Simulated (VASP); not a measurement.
# NaAl15HO24 (a cell with a defect) in VASP: a series of runs

Aim: see how the results for NaAl15HO24 (a cell with a defect) move with the level of theory and the settings. Levels: PBE, r2SCAN. Tasks: single point.

All numbers are computed with VASP 6.6.1; they aren't measurements. Logs are shortened: lines on timing, memory, paths and dates and some standing lists are left out, and cuts for length are marked.

### 1 The cell of the first run

The cell holds a defect, 41 atoms: a = 5.181 Å, b = 10.361 Å, c = 10.361 Å, α = 55.29°, β = 55.29°, γ = 55.29°.

### 2 Single point, PBE, collinear spin

Contents of INCAR:

```
PREC = Accurate ; ENCUT = 520
EDIFF = 1E-6 ; ISMEAR = -1
SIGMA = 0.01 ; LREAL = Auto
LASPH = True ; NELM = 200
ALGO = Normal ; ISIF = 2
LWAVE = False ; LCHARG = False
ISPIN = 2 ; MAGMOM = 0 0 0 0 0 0 0 0 0 0 0 0 0 0 0 0.01 0 0.01 0.01 0 0 0.01 0 0 0.03 0.01 0.02 0.21 0.09 0.25 0 0.02 0.01 0.02 0.02 0.1 0.01 0.01 0.1 0.01 0
LORBIT = 11 ; NUPDOWN = 1.0
GGA = PE ; NBANDS = 128
GGA_COMPAT = False
```

Contents of KPOINTS:

```
Automatic mesh
0
Gamma
  1 1 1
  0.25 0.25 0.25
```

Contents of POSCAR:

```
NaAl15HO24
1.0
    2.4039417622      1.3879164235      4.3742070937
   -4.8078835245      2.7758328471      8.7484141875
    0.0000000000     -5.5516656942      8.7484141875
Al Na O H
15 1 24 1
Direct
    0.6837530093      0.3329987889      0.3281771437
    0.1472950806      0.0753207787      0.0768550074
    0.3525267968      0.1763872574      0.1742240119
    0.6503942191      0.3202417756      0.8298464507
    0.8461671788      0.4253084435      0.9341911931
    0.1317232233      0.0645485472      0.5879694481
    0.3676152429      0.1660032852      0.6798014518
    0.6445675047      0.8298110512      0.3276822225
    0.8614655604      0.9243969742      0.4298642598
    0.1516351868      0.5695308408      0.0812788155
    0.3497570930      0.6803038975      0.1781966074
    0.6503402108      0.8212005919      0.8286509220
    0.8498451169      0.9229274844      0.9334923278
    0.1498491264      0.5697717914      0.5766975474
    0.3535758498      0.6722558556      0.6839604246
    0.8609231079      0.4398562641      0.4392292776
    0.4419185497      0.0317200228      0.3788073725
    0.9480347201      0.1257920415      0.2807881093
    0.0771338067      0.3724923410      0.2125169494
    0.7530558104      0.2207663544      0.0294132344
    0.3134678611      0.2589364754      0.4615328781
    0.5598701039      0.4717659060      0.1304087795
    0.4468284374      0.0243253605      0.8802790612
    0.9493152976      0.1223454947      0.7788359467
    0.0550537364      0.3707081681      0.7173015037
    0.7562830285      0.2069208124      0.5374172232
    0.2514782355      0.2745315174      0.9724308480
    0.4946524552      0.4754988269      0.6582755558
    0.4115330611      0.5318552364      0.3781822033
    0.9484865964      0.6566530209      0.2524271748
    0.0581352164      0.8803484028      0.2256059207
    0.7505896902      0.7213829446      0.0328361277
    0.2531167967      0.7769870500      0.4764620891
    0.5577956671      0.9754768651      0.1270472173
    0.4478525094      0.5270996847      0.8817189662
    0.9290267324      0.6237915801      0.7859300269
    0.0543920369      0.8677594952      0.7300524006
    0.7496624351      0.7202933777      0.5300003771
    0.2539837489      0.7800706266      0.9693143330
    0.5560234602      0.9619012718      0.6327485950
    0.4094628775      0.2085812312      0.3788983392
```

Potentials or basis: VASP PAW PBE potentials, release 64 (Al, Na_pv, O, H).

On the command line:

```bash
$ cat potpaw_PBE.64/Al/POTCAR potpaw_PBE.64/Na_pv/POTCAR potpaw_PBE.64/O/POTCAR potpaw_PBE.64/H/POTCAR > POTCAR
$ mpirun -np 1 vasp_std > vasp.out
```

OUTCAR:

```text
PREC = Accurate
   ENCUT = 520
   EDIFF = 1E-6
   ISMEAR = -1
   LREAL = Auto
   LASPH = True
   NELM = 200
   ISIF = 2
   ISPIN = 2
   LORBIT = 11
   NUPDOWN = 1.0
   GGA = PE

 ion  position               nearest neighbor table
   1  0.684  0.333  0.328-  19 1.83  29 1.89  21 1.90  26 1.92  22 1.94  18 1.95  41 2.10  16 2.68
                             3 2.73  11 2.82   7 2.86   5 3.29  10 3.32
   2  0.147  0.075  0.077-  31 1.84  20 1.87  23 1.88  27 1.94  18 1.99  34 2.00   3 2.63   5 2.80
                            13 2.81   9 2.82  11 3.23   7 3.25   3 3.26
   3  0.353  0.176  0.174-  19 1.81  20 1.88  17 1.91  34 1.94  18 1.96  27 1.97   2 2.63   1 2.73
                             4 2.76   8 2.79  10 3.23   2 3.26   6 3.36
   4  0.650  0.320  0.830-  28 1.82  27 1.88  24 1.89  25 1.95  20 1.96  35 2.02   5 2.69   3 2.76
                            15 2.82   7 2.88  13 3.25   5 3.28
   5  0.846  0.425  0.934-  36 1.85  22 1.85  27 1.87  35 1.95  20 1.98  25 2.13   4 2.69  10 2.78
                             2 2.80  14 2.86  12 3.24   4 3.28   1 3.29
   6  0.132  0.065  0.588-  26 1.80  37 1.82  17 1.91  24 1.93  40 2.03  41 2.05  21 2.10   7 2.73
                            13 2.76   9 2.91  16 2.98   7 3.13  15 3.20   3 3.36
   7  0.368  0.166  0.680-  26 1.81  23 1.86  25 1.89  40 1.99  24 2.00  21 2.01   6 2.73  12 2.76
                             1 2.86   4 2.88   6 3.13   2 3.25  14 3.29
   8  0.645  0.830  0.328-  30 1.81  34 1.88  33 1.88  38 1.97  17 1.97  31 2.01   9 2.67   3 2.79
                            11 2.83  15 2.86   9 3.21  13 3.24
   9  0.861  0.924  0.430-  33 1.85  40 1.88  18 1.88  31 1.96  38 2.02  17 2.03   8 2.67   2 2.82
                            14 2.83   6 2.91   8 3.21  12 3.25
  10  0.152  0.570  0.081-  19 1.82  35 1.86  32 1.90  30 1.92  22 1.99  39 2.03  11 2.68   5 2.78
                            13 2.83  16 2.85   3 3.23  15 3.25  11 3.27   1 3.32
  11  0.350  0.680  0.178-  29 1.82  32 1.86  30 1.88  31 1.89  22 2.01  39 2.02  10 2.68  12 2.80
                             1 2.82   8 2.83   2 3.23  14 3.24  10 3.27
  12  0.650  0.821  0.829-  39 1.84  36 1.85  40 1.85  37 1.95  23 1.98  32 1.99  13 2.68   7 2.76
                            11 2.80  15 2.81   5 3.24   9 3.25  13 3.27
  13  0.850  0.923  0.933-  39 1.86  34 1.86  24 1.90  32 1.96  23 1.98  37 2.01  12 2.68   6 2.76
                             2 2.81  10 2.83   8 3.24   4 3.25  12 3.27
  14  0.150  0.570  0.577-  29 1.83  25 1.88  38 1.89  28 1.91  33 2.03  36 2.04  15 2.73  16 2.82
                             9 2.83   5 2.86  15 3.24  11 3.24   7 3.29
  15  0.354  0.672  0.684-  37 1.85  28 1.86  35 1.87  38 1.88  33 2.01  36 2.05  14 2.73  12 2.81
                             4 2.82   8 2.86   6 3.20  14 3.24  10 3.25
  16  0.861  0.440  0.439-  28 2.03  21 2.05  30 2.05  29 2.28  26 2.28  19 2.29   1 2.68  14 2.82
                            10 2.85   6 2.98
  17  0.442  0.032  0.379-   6 1.91   3 1.91   8 1.97   9 2.03
  18  0.948  0.126  0.281-   9 1.88   1 1.95   3 1.96   2 1.99
  19  0.077  0.372  0.213-   3 1.81  10 1.82   1 1.83  16 2.29
  20  0.753  0.221  0.029-   2 1.87   3 1.88   4 1.96   5 1.98
  21  0.313  0.259  0.462-  41 0.99   1 1.90   7 2.01  16 2.05   6 2.10
  22  0.560  0.472  0.130-   5 1.85   1 1.94  10 1.99  11 2.01
  23  0.447  0.024  0.880-   7 1.86   2 1.88  13 1.98  12 1.98
  24  0.949  0.122  0.779-   4 1.89  13 1.90   6 1.93   7 2.00
  25  0.055  0.371  0.717-  14 1.88   7 1.89   4 1.95   5 2.13
  26  0.756  0.207  0.537-   6 1.80   7 1.81   1 1.92  16 2.28
  27  0.251  0.275  0.972-   5 1.87   4 1.88   2 1.94   3 1.97
[... 11 lines left out ...]
  39  0.254  0.780  0.969-  12 1.84  13 1.86  11 2.02  10 2.03
  40  0.556  0.962  0.633-  12 1.85   9 1.88   7 1.99   6 2.03
  41  0.409  0.209  0.379-  21 0.99   6 2.05   1 2.10

  LATTYP: Found a base centered monoclinic cell.
 ALAT       =    14.1357249094
 B/A-ratio  =     0.6802457681
 C/A-ratio  =     0.3664920514
 COS(beta)  =    -0.1016821369

  Lattice vectors:

 A1 = (   7.2118252867,  -1.3879164236,  -4.3742070938)
 A2 = (   2.4039417622,   6.9395821177,  -4.3742070938)
 A3 = (   2.4039417622,   1.3879164235,   4.3742070937)

Analysis of symmetry for initial positions (statically):
=====================================================================
 Subroutine PRICEL returns:
 Original cell was already a primitive cell.

 Routine SETGRP: Setting up the symmetry group for a
 base centered monoclinic supercell.

 Subroutine GETGRP returns: Found  1 space group operations
 (whereof  1 operations were pure point group operations)
 out of a pool of  4 trial point group operations.

The static configuration has the point symmetry C_1 .

Analysis of symmetry for dynamics (positions and initial velocities):
=====================================================================
 Subroutine PRICEL returns:
 Original cell was already a primitive cell.

 Routine SETGRP: Setting up the symmetry group for a
 base centered monoclinic supercell.

 Subroutine GETGRP returns: Found  1 space group operations
 (whereof  1 operations were pure point group operations)
 out of a pool of  4 trial point group operations.

The dynamic configuration has the point symmetry C_1 .

Analysis of structural, dynamic, and magnetic symmetry:
[... 169 lines left out ...]
   IBRION =     -1    ionic relax: 0-MD 1-quasi-New 2-CG
   NFREE  =      0    steps in history (QN), initial steepest desc. (CG)
   ISIF   =      2    stress and relaxation
   ISYM   =      2    0-nonsym 1-usesym 2-fastsym
   POTIM  = 0.5000    time-step for ionic-motion
   TEBEG  =    0.0;   TEEND  =   0.0 temperature during run
   PSTRESS=    0.0 pullay stress
   NELECT =     197.0000    total number of electrons
   NUPDOWN=       1.0000    fix difference up-down
   EMIN   =  10.00;   EMAX   =-10.00  energy-range for DOS
   EFERMI =   0.00;   METHOD = LEGACY
   ISMEAR =    -1;   SIGMA  =   0.01  broadening in eV -4-tet -1-fermi 0-gaus
   EFERMI_NEDOS =   21; number of points for ismear=-14 and -15
   IALGO  =     38    algorithm
   IMIX   =      4    mixing-type and parameters
     AMIX     =   0.40;   BMIX     =  1.00
     AMIX_MAG =   1.60;   BMIX_MAG =  1.00
  volume/ion in A,a.u.               =       8.54        57.65
  Fermi-wavevector in a.u.,A,eV,Ry     =   1.351339  2.553660 24.845829  1.826117
  Thomas-Fermi vector in A             =   2.478769
   LORBIT       =     11    0 simple, 1 ext, 2 COOP (PROOUT), +10 PAW based schemes
   GGA     = PE    functional components
   LHFCALC =     F    Hartree Fock is set to
   AEXX    =    0.0000 exact exchange contribution
   IVDW    =     0    specifies the selected vdW correction
   LEPSILON=     F    determine dielectric tensor
   LRPA    =     F    only Hartree local field effects (RPA)
 spin polarized calculation
  energy-cutoff  :      520.00
  volume of cell :      350.27
 maximum number of plane-waves:      9444
 NGX is ok and might be reduce to    40
   NGX = 19   NGY = 39   NGZ = 39

 number of electron     197.0000001 magnetization       0.9999980

 Free energy of the ion-electron system (eV)
  ---------------------------------------------------
  ext. energy  EPLUGINS =         0.00000000
  ---------------------------------------------------
  free energy    TOTEN  =      -293.31831305 eV

  energy without entropy =     -293.31817246  energy(sigma->0) =     -293.31824275

 E-fermi :   5.8855     XC(G=0): -11.5299

 val. band max:        5.8150567647   @ k =   0.2500   0.2500   0.2500
 cond. band min:       5.9558841382   @ k =   0.2500   0.2500   0.2500
 fundamental gap:      0.1408273735
 Fermi energy:         6.0107072047

 spin component 1

 k-point     1 :       0.2500    0.2500    0.2500
  band No.  band energies     occupation
      1     -14.4313      1.00000
      2     -14.2702      1.00000
      3     -14.1922      1.00000
      4     -13.5778      1.00000
      5     -13.0230      1.00000
      6     -12.4097      1.00000
[... 102 lines left out ...]
    109      15.4192      0.00000
    110      15.5462      0.00000
 Fermi energy:         5.8854704514

 spin component 2

 k-point     1 :       0.2500    0.2500    0.2500
  band No.  band energies     occupation
      1     -14.4240      1.00000
      2     -14.2339      1.00000
      3     -14.1786      1.00000
      4     -13.5546      1.00000
      5     -12.9886      1.00000
      6     -12.3836      1.00000
[... 102 lines left out ...]
    109      15.4351      0.00000
    110      15.5663      0.00000
 [bands above 110 left out]

------------------------ aborting loop because EDIFF is reached ----------------------------------------

  FORCE on cell =-STRESS in cart. coord.  units (eV):
  Direction    XX          YY          ZZ          XY          YZ          ZX
  --------------------------------------------------------------------------------------
  -------------------------------------------------------------------------------------
  Total       14.7087099     16.5706002     13.0842923     -0.9112268      2.7253523     -0.5694140
  in kB       67.2802079     75.7968196     59.8498384     -4.1681108     12.4662372     -2.6045992
  external PRESSURE =      67.6422886 kB  Pullay stress =       0.0000000 kB

 VOLUME and BASIS-vectors are now :
 -----------------------------------------------------------------------------
  energy-cutoff  :      520.00
  volume of cell :      350.27
      direct lattice vectors                 reciprocal lattice vectors
     2.403941762  1.387916424  4.374207094     0.207991728  0.120084080  0.076204287
    -4.807883525  2.775832847  8.748414187    -0.103995864  0.060042040  0.038102144
     0.000000000 -5.551665694  8.748414187    -0.000000000 -0.120084080  0.038102144

 POSITION                                       TOTAL-FORCE (eV/Angst)
 -----------------------------------------------------------------------------------
      0.04268      0.05141      8.77512        -0.010418      0.004713      0.013447
     -0.00804     -0.01316      1.97560        -0.000270      0.008048     -0.012581
     -0.00060      0.01167      4.60932         0.000333      0.003653      0.017262
      0.02382     -2.81540     12.90641         0.004889     -0.002607     -0.011813
     -0.01070     -2.83132     15.59478         0.011229      0.002314      0.005326
      0.00631     -2.90221      6.28468         0.003883     -0.012189     -0.003886
[... 33 lines left out ...]
     -3.28806     -0.07102     16.38282        -0.001250      0.008385     -0.004443
     -0.01851     -0.95623      6.93059         0.032270      0.044479     -0.077518
 -----------------------------------------------------------------------------------
    total drift:                                0.000820     -0.011349     -0.000932

  FREE ENERGIE OF THE ION-ELECTRON SYSTEM (eV)
  ---------------------------------------------------
  free  energy   TOTEN  =      -293.3183130523 eV

  energy  without entropy=     -293.3181724553  energy(sigma->0) =     -293.31824275

 total charge

# of ion       s       p       d       tot
------------------------------------------
    1        0.309   0.403   0.000   0.712
    2        0.310   0.399   0.000   0.709
    3        0.313   0.406   0.000   0.719
    4        0.309   0.398   0.000   0.707
    5        0.309   0.388   0.000   0.698
    6        0.314   0.398   0.000   0.713
[... 33 lines left out ...]
   40        1.548   3.627   0.000   5.175
   41        0.589   0.135   0.000   0.724
--------------------------------------------------
tot         42.537  99.153   0.000 141.690

 magnetization (x)

# of ion       s       p       d       tot
------------------------------------------
    1       -0.000  -0.000   0.000  -0.001
    2       -0.000   0.000   0.000   0.000
    3       -0.000   0.000   0.000  -0.000
    4       -0.001  -0.001   0.000  -0.002
    5       -0.000  -0.000   0.000  -0.001
    6       -0.000   0.000   0.000  -0.000
[... 33 lines left out ...]
   40        0.000   0.010   0.000   0.011
   41        0.000   0.000   0.000   0.000
--------------------------------------------------
tot          0.003   0.847   0.000   0.850
```

Run time: 12 min. Hardware: 1 thread of Intel Xeon 8259CL, shared host; peak memory 0.78 GiB.

Results:

- Free energy: -293.3183 eV
- Pressure: 6.8 GPa
- Largest force: 0.095 eV/Å
- Net moment: 1.00 μB per cell
- Site moments: Al -0.00, +0.00 (each value once); Na +0.00; O +0.00, +0.01, +0.02, +0.19, +0.08, +0.23, +0.09 (each value once); H +0.00 μB
- Valence electrons inside the program's atomic spheres: Al 0.71, 0.72, 0.70, 0.69 (each value once); Na 6.16; O 5.16, 5.21, 5.18, 5.25, 5.17, 5.15, 5.19, 5.20 (each value once); H 0.72

Forces in eV/Å, atoms in the order of the input:
```
Al  -0.010  0.005  0.013
Al   0.000  0.008 -0.013
Al   0.000  0.004  0.017
Al   0.005 -0.003 -0.012
Al   0.011  0.002  0.005
Al   0.004 -0.012 -0.004
Al  -0.012  0.002  0.000
Al   0.003  0.007 -0.013
Al   0.003 -0.007  0.009
Al  -0.013 -0.002 -0.002
Al   0.003  0.004  0.013
Al   0.001  0.001 -0.009
Al  -0.001 -0.004  0.007
Al   0.009 -0.004 -0.007
Al  -0.011 -0.002  0.017
Na   0.019  0.003 -0.040
O   -0.010 -0.021  0.006
O   -0.009 -0.005  0.001
O   -0.006  0.004  0.007
O    0.002 -0.004  0.006
O    0.012 -0.031  0.063
O    0.011 -0.011  0.003
O   -0.003  0.001  0.001
O   -0.004  0.001  0.004
O   -0.001  0.005 -0.002
O    0.001  0.014  0.000
O   -0.003  0.003 -0.003
O   -0.021 -0.033  0.008
O    0.002 -0.009  0.005
O   -0.018  0.027  0.003
O    0.003  0.002 -0.002
O    0.003 -0.001 -0.003
O   -0.003  0.002  0.005
O    0.000 -0.001  0.001
O   -0.006 -0.001 -0.002
O    0.001  0.004 -0.002
O   -0.001  0.002 -0.002
O    0.005 -0.005 -0.001
O    0.002  0.001  0.003
O   -0.001  0.008 -0.004
H    0.032  0.044 -0.078
```

Caveat: the k points lie up to 1.22 Å⁻¹ apart; the total moment is fixed, so each spin has its own Fermi level.

[end of part 1 of 2]
